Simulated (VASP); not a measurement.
# Li3Ag (I4/mmm) in VASP: single point with r2SCAN

Aim: the single point of Li3Ag with r2SCAN.

All numbers are computed with VASP 6.6.1; they aren't measurements. Logs are shortened: lines on timing, memory, paths and dates and some standing lists are left out, and cuts for length are marked.

### Step 1. The cell of the first run

It takes space group I4/mmm (No. 139, tetragonal). The conventional cell has a = 4.218 Å, b = 4.218 Å, c = 7.337 Å, α = 90.00°, β = 90.00°, γ = 90.00°. Within 3.7 Å of Li (site symmetry -4m2) lie 10 Li at 2.80 to 3.67 Å and 4 Ag at 2.80 Å. Li (site symmetry 4/mmm) has 8 Li at 2.80 Å and 6 Ag at 2.98 to 3.67 Å within 3.7 Å. Ag (site symmetry 4/mmm) has 14 Li at 2.80 to 3.67 Å within 3.7 Å.

### Step 2. Single point, r2SCAN

POSCAR reads:

```
Li3Ag
1.0
    4.7281419119      0.0000001084      0.0000001397
    0.9647974487      4.6286598300      0.0000001397
   -2.8464697684     -2.3143300409      2.9827524634
Li Ag
3 1
Direct
    0.2500000000      0.7500000000      0.5000000000
    0.7500000000      0.2500000000      0.5000000000
    0.5000000000      0.5000000000      0.0000000000
    0.0000000000      0.0000000000      0.0000000000
```

INCAR.step1 reads:

```
ALGO     = Normal         # electronic algorithm
EDIFF    = 1E-4           # SCF threshold, eV
ENCUT    = 520            # plane-wave cutoff, eV
GGA      = PE             # functional
ISMEAR   = -1             # smearing method
LASPH    = True           # aspherical terms in the spheres
LCHARG   = False          # write CHGCAR
LREAL    = False          # projectors in reciprocal space
LWAVE    = True           # write WAVECAR
NBANDS   = 18             # bands
NELM     = 60             # most SCF steps
PREC     = Accurate       # precision mode
SIGMA    = 0.05           # smearing width, eV
```

INCAR.step2 reads:

```
ALGO     = Normal         # electronic algorithm
EDIFF    = 1E-6           # SCF threshold, eV
ENCUT    = 520            # plane-wave cutoff, eV
ISIF     = 2              # what is computed and relaxed
ISMEAR   = -1             # smearing method
ISTART   = 1            
LASPH    = True           # aspherical terms in the spheres
LCHARG   = False          # write CHGCAR
LMIXTAU  = True         
LREAL    = False          # projectors in reciprocal space
LWAVE    = False          # write WAVECAR
METAGGA  = R2SCAN         # meta-GGA
NBANDS   = 18             # bands
NELM     = 60             # most SCF steps
PREC     = Accurate       # precision mode
SIGMA    = 0.05           # smearing width, eV
```

KPOINTS reads:

```
k-points
0
Gamma
  9 9 9
```

Potentials or basis: VASP PAW PBE potentials, release 64 (Li_sv, Ag).

The run is started by

```sh
$ cat potpaw_PBE.64/Li_sv/POTCAR potpaw_PBE.64/Ag/POTCAR > POTCAR
$ cp INCAR.step1 INCAR
$ mpirun -np 1 vasp_std > vasp.out
$ cp INCAR.step2 INCAR
$ mpirun -np 1 vasp_std > vasp.out
```

OUTCAR:

```text
EDIFF = 1E-6
   ENCUT = 520
   ISIF = 2
   ISMEAR = -1
   ISTART = 1
   LASPH = True
   LREAL = False
   METAGGA = R2SCAN
   NELM = 60
   PREC = Accurate

 ion  position               nearest neighbor table
   1  0.250  0.750  0.500-   4 2.80   4 2.80   4 2.80   4 2.80
   2  0.750  0.250  0.500-   4 2.80   4 2.80   4 2.80   4 2.80
   3  0.500  0.500  0.000-   4 2.98   4 2.98   4 2.98   4 2.98
   4  0.000  0.000  0.000-   1 2.80   2 2.80   1 2.80   2 2.80   2 2.80   1 2.80   2 2.80   1 2.80
                             3 2.98   3 2.98   3 2.98   3 2.98

  LATTYP: Found a body centered tetragonal cell.
 ALAT       =     4.2182491845
 C/A-ratio  =     1.7393873255

  Lattice vectors:

 A1 = (   4.7281419119,   0.0000001084,   0.0000001397)
 A2 = (   0.9647974487,   4.6286598300,   0.0000001397)
 A3 = (  -2.8464697684,  -2.3143300409,   2.9827524634)

Analysis of symmetry for initial positions (statically):
=====================================================================
 Subroutine PRICEL returns:
 Original cell was already a primitive cell.

 Routine SETGRP: Setting up the symmetry group for a
 body centered tetragonal supercell.

 Subroutine GETGRP returns: Found 16 space group operations
 (whereof 16 operations were pure point group operations)
 out of a pool of 16 trial point group operations.

The static configuration has the point symmetry D_4h.

Analysis of symmetry for dynamics (positions and initial velocities):
=====================================================================
 Subroutine PRICEL returns:
 Original cell was already a primitive cell.

 Routine SETGRP: Setting up the symmetry group for a
 body centered tetragonal supercell.

 Subroutine GETGRP returns: Found 16 space group operations
 (whereof 16 operations were pure point group operations)
 out of a pool of 16 trial point group operations.

The dynamic configuration has the point symmetry D_4h.

 Subroutine INISYM returns: Found 16 space group operations
 (whereof 16 operations are pure point group operations),
 and found     1 'primitive' translations

----------------------------------------------------------------------------------------

                                     Primitive cell

  volume of cell :      65.2774

  direct lattice vectors                    reciprocal lattice vectors
     4.728141912  0.000000108  0.000000140     0.211499570 -0.044084957  0.167630401
     0.964797449  4.628659830  0.000000140    -0.000000010  0.216045253  0.167630401
    -2.846469768 -2.314330041  2.982752463    -0.000000010 -0.000000008  0.335260792

  length of vectors
     4.728141912  4.728141912  4.728141912     0.273451098  0.273451098  0.335260792

  position of ions in fractional coordinates (direct lattice)
     0.250000000  0.750000000  0.500000000
     0.750000000  0.250000000  0.500000000
     0.500000000  0.500000000  0.000000000
     0.000000000  0.000000000  0.000000000

  ion indices of the primitive-cell ions
   primitive index   ion index
                 1           1
                 2           2
                 3           3
                 4           4

----------------------------------------------------------------------------------------

 KPOINTS: k-points

Automatic generation of k-mesh.
 Grid dimensions read from file:
 generate k-points for:    9    9    9

 Generating k-lattice:

  Cartesian coordinates                     Fractional coordinates (reciprocal lattice)
     0.023499952 -0.004898329  0.018625600     0.111111111  0.000000000  0.000000000
    -0.000000001  0.024005028  0.018625600    -0.000000000  0.111111111  0.000000000
    -0.000000001 -0.000000001  0.037251199     0.000000000  0.000000000  0.111111111

  Length of vectors
     0.030383455  0.030383455  0.037251199

  Shift w.r.t. Gamma in fractional coordinates (k-lattice)
     0.000000000  0.000000000  0.000000000

 Subroutine IBZKPT returns following result:
 ===========================================

 Found     75 irreducible k-points:

 Following reciprocal coordinates:
            Coordinates               Weight
  0.000000  0.000000  0.000000      1.000000
  0.111111  0.000000 -0.000000      8.000000
  0.222222  0.000000 -0.000000      8.000000
  0.333333  0.000000 -0.000000      8.000000
  0.444444  0.000000 -0.000000      8.000000
  0.111111  0.111111  0.000000      8.000000
[... 16 lines left out ...]
 -0.333333  0.333333  0.000000      4.000000
  0.444444  0.444444  0.000000      8.000000
 [... further k-points ...]
   k-points           NKPTS =     75   k-points in BZ     NKDIM =     75   number of bands    NBANDS=     18
   number of dos      NEDOS =    301   number of ions     NIONS =      4
   total plane-waves  NPLWV =  46656
   dimension x,y,z NGX =    36 NGY =   36 NGZ =   36
   dimension x,y,z NGXF=    72 NGYF=   72 NGZF=   72
   ions per type =               3   1
   NGX,Y,Z   is equivalent  to a cutoff of  12.66, 12.66, 12.66 a.u.
   NGXF,Y,Z  is equivalent  to a cutoff of  25.32, 25.32, 25.32 a.u.
 SYSTEM =  unknown system
   PREC   = accura    normal or accurate (medium, high low for compatibility)
   ISTART =      1    job   : 0-new  1-cont  2-samecut
   ICHARG =      0    charge: 1-file 2-atom 10-const
   ISPIN  =      1    spin polarized calculation?
   LNONCOLLINEAR =      F non collinear calculations
   LSORBIT =      F    spin-orbit coupling
   LASPH  =      T    aspherical Exc in radial PAW
   ENCUT  =  520.0 eV  38.22 Ry    6.18 a.u.   8.79  8.79  8.79*2*pi/ulx,y,z
   NELM   =     60;   NELMIN=  2; NELMDL=  0     # of ELM steps
   EDIFF  = 0.1E-05   stopping-criterion for ELM
   LREAL  =      F    real-space projection
   EDIFFG = 0.1E-04   stopping-criterion for IOM
   NSW    =      0    number of steps for IOM
   IBRION =     -1    ionic relax: 0-MD 1-quasi-New 2-CG
   NFREE  =      0    steps in history (QN), initial steepest desc. (CG)
   ISIF   =      2    stress and relaxation
   ISYM   =      2    0-nonsym 1-usesym 2-fastsym
   POTIM  = 0.5000    time-step for ionic-motion
   TEBEG  =    0.0;   TEEND  =   0.0 temperature during run
   PSTRESS=    0.0 pullay stress
   NELECT =      20.0000    total number of electrons
   NUPDOWN=      -1.0000    fix difference up-down
   EMIN   =  10.00;   EMAX   =-10.00  energy-range for DOS
   EFERMI =   0.00;   METHOD = LEGACY
   ISMEAR =    -1;   SIGMA  =   0.05  broadening in eV -4-tet -1-fermi 0-gaus
   EFERMI_NEDOS =   21; number of points for ismear=-14 and -15
   IALGO  =     38    algorithm
   IMIX   =      4    mixing-type and parameters
     AMIX     =   0.40;   BMIX     =  1.00
     AMIX_MAG =   1.60;   BMIX_MAG =  1.00
  volume/ion in A,a.u.               =      16.32       110.13
  Fermi-wavevector in a.u.,A,eV,Ry     =   1.103648  2.085592 16.572419  1.218038
  Thomas-Fermi vector in A             =   2.240109
   LORBIT       =      0    0 simple, 1 ext, 2 COOP (PROOUT), +10 PAW based schemes
   METAGGA = R2SCAN    functional components
   LHFCALC =     F    Hartree Fock is set to
   AEXX    =    0.0000 exact exchange contribution
   IVDW    =     0    specifies the selected vdW correction
   LEPSILON=     F    determine dielectric tensor
   LRPA    =     F    only Hartree local field effects (RPA)
 non-spin polarized calculation
  energy-cutoff  :      520.00
  volume of cell :       65.28
 maximum number of plane-waves:      1782
   NGX = 17   NGY = 17   NGZ = 17

 number of electron      19.9999997 magnetization

 Free energy of the ion-electron system (eV)
  ---------------------------------------------------
  ext. energy  EPLUGINS =         0.00000000
  ---------------------------------------------------
  free energy    TOTEN  =       -29.00083319 eV

  energy without entropy =      -28.98928515  energy(sigma->0) =      -28.99505917

 E-fermi :   3.1261     XC(G=0):  -9.4621

 val. band max:        3.1065848412   @ k =   0.4444   0.4444   0.0000
 cond. band min:       3.1921424683   @ k =  -0.3333  -0.4444   0.2222
 fundamental gap:      0.0855576272
 Fermi energy:         3.1261001892

 k-point     1 :       0.0000    0.0000    0.0000
  band No.  band energies     occupation
      1     -44.7669      2.00000
      2     -44.5097      2.00000
      3     -44.4934      2.00000
      4      -2.2896      2.00000
      5      -1.9158      2.00000
      6      -1.8055      2.00000
[... 10 lines left out ...]
     17      10.9952      0.00000
     18      12.5382      0.00000

 k-point     2 :       0.1111    0.0000   -0.0000
  band No.  band energies     occupation
      1     -44.7666      2.00000
      2     -44.5094      2.00000
      3     -44.4939      2.00000
      4      -2.1747      2.00000
      5      -1.8928      2.00000
      6      -1.8097      2.00000
[... 10 lines left out ...]
     17      11.3298      0.00000
     18      11.7370      0.00000

 k-point     3 :       0.2222    0.0000   -0.0000
  band No.  band energies     occupation
      1     -44.7661      2.00000
      2     -44.5083      2.00000
      3     -44.4955      2.00000
      4      -1.9742      2.00000
      5      -1.8514      2.00000
      6      -1.7602      2.00000
[... 10 lines left out ...]
     17      11.1738      0.00000
     18      11.4804      0.00000

 k-point     4 :       0.3333    0.0000   -0.0000
  band No.  band energies     occupation
      1     -44.7655      2.00000
      2     -44.5064      2.00000
      3     -44.4979      2.00000
      4      -1.9419      2.00000
      5      -1.8824      2.00000
      6      -1.7537      2.00000
[... 375 lines left out ...]
      4      -1.9491      2.00000
      5      -1.8441      2.00000
      6      -1.7018      2.00000
[... 10 lines left out ...]
     17      13.8888      0.00000
     18      15.2907      0.00000

 k-point    23 :      -0.3333    0.3333    0.0000
  band No.  band energies     occupation
      1     -44.7650      2.00000
      2     -44.5046      2.00000
      3     -44.4999      2.00000
      4      -1.9261      2.00000
      5      -1.8441      2.00000
      6      -1.7227      2.00000
[... 10 lines left out ...]
     17      14.3497      0.00000
     18      15.3565      0.00000

 k-point    24 :       0.4444    0.4444    0.0000
  band No.  band energies     occupation
      1     -44.7644      2.00000
      2     -44.5025      2.00000
      3     -44.5024      2.00000
      4      -1.9859      2.00000
      5      -1.8477      2.00000
      6      -1.6712      2.00000
[... 10 lines left out ...]
     17      14.6201      0.00000
     18      15.7467      0.00000

 [... further k-points ...]
[... 5 lines left out ...]
  --------------------------------------------------------------------------------------
  -------------------------------------------------------------------------------------
  Total        0.1089328      0.0815794      0.0282311      0.0656148      0.0000000      0.0000000
  in kB        2.6736616      2.0022944      0.6929075      1.6104575      0.0000001      0.0000001
  external PRESSURE =       1.7896212 kB  Pullay stress =       0.0000000 kB

 VOLUME and BASIS-vectors are now :
 -----------------------------------------------------------------------------
  energy-cutoff  :      520.00
  volume of cell :       65.28
      direct lattice vectors                 reciprocal lattice vectors
     4.728141912  0.000000108  0.000000140     0.211499570 -0.044084957  0.167630401
     0.964797449  4.628659830  0.000000140    -0.000000010  0.216045253  0.167630401
    -2.846469768 -2.314330041  2.982752463    -0.000000010 -0.000000008  0.335260792

 POSITION                                       TOTAL-FORCE (eV/Angst)
 -----------------------------------------------------------------------------------
      0.48240      2.31433      1.49138         0.000000      0.000000      0.000000
      2.36407      0.00000      1.49138        -0.000000     -0.000000     -0.000000
      2.84647      2.31433      0.00000         0.000000      0.000000      0.000000
      0.00000      0.00000      0.00000         0.000000      0.000000      0.000000
 -----------------------------------------------------------------------------------
    total drift:                                0.000000      0.000000      0.000000

  FREE ENERGIE OF THE ION-ELECTRON SYSTEM (eV)
  ---------------------------------------------------
  free  energy   TOTEN  =       -29.0008331924 eV

  energy  without entropy=      -28.9892851503  energy(sigma->0) =      -28.99505917
```

Wall time 5.8 min (1 thread of Intel Xeon Platinum 8259CL at 2.50GHz (Skylake/Cascade Lake), shared host); peak memory 0.26 GiB.

Results:

```
Free energy            : -29.0008 eV
Band gap on the k mesh : zero (band 10 reaches 6.81 eV, above the bottom of band 11 at 2.01 eV)
```

Caveat: the cutoff is under 1.25 times the usual one of these potentials, so pressure, stress and relaxed cells hold a basis-set (Pulay) error; the PAW data sets were made with another functional, which shifts forces and pressure a little.
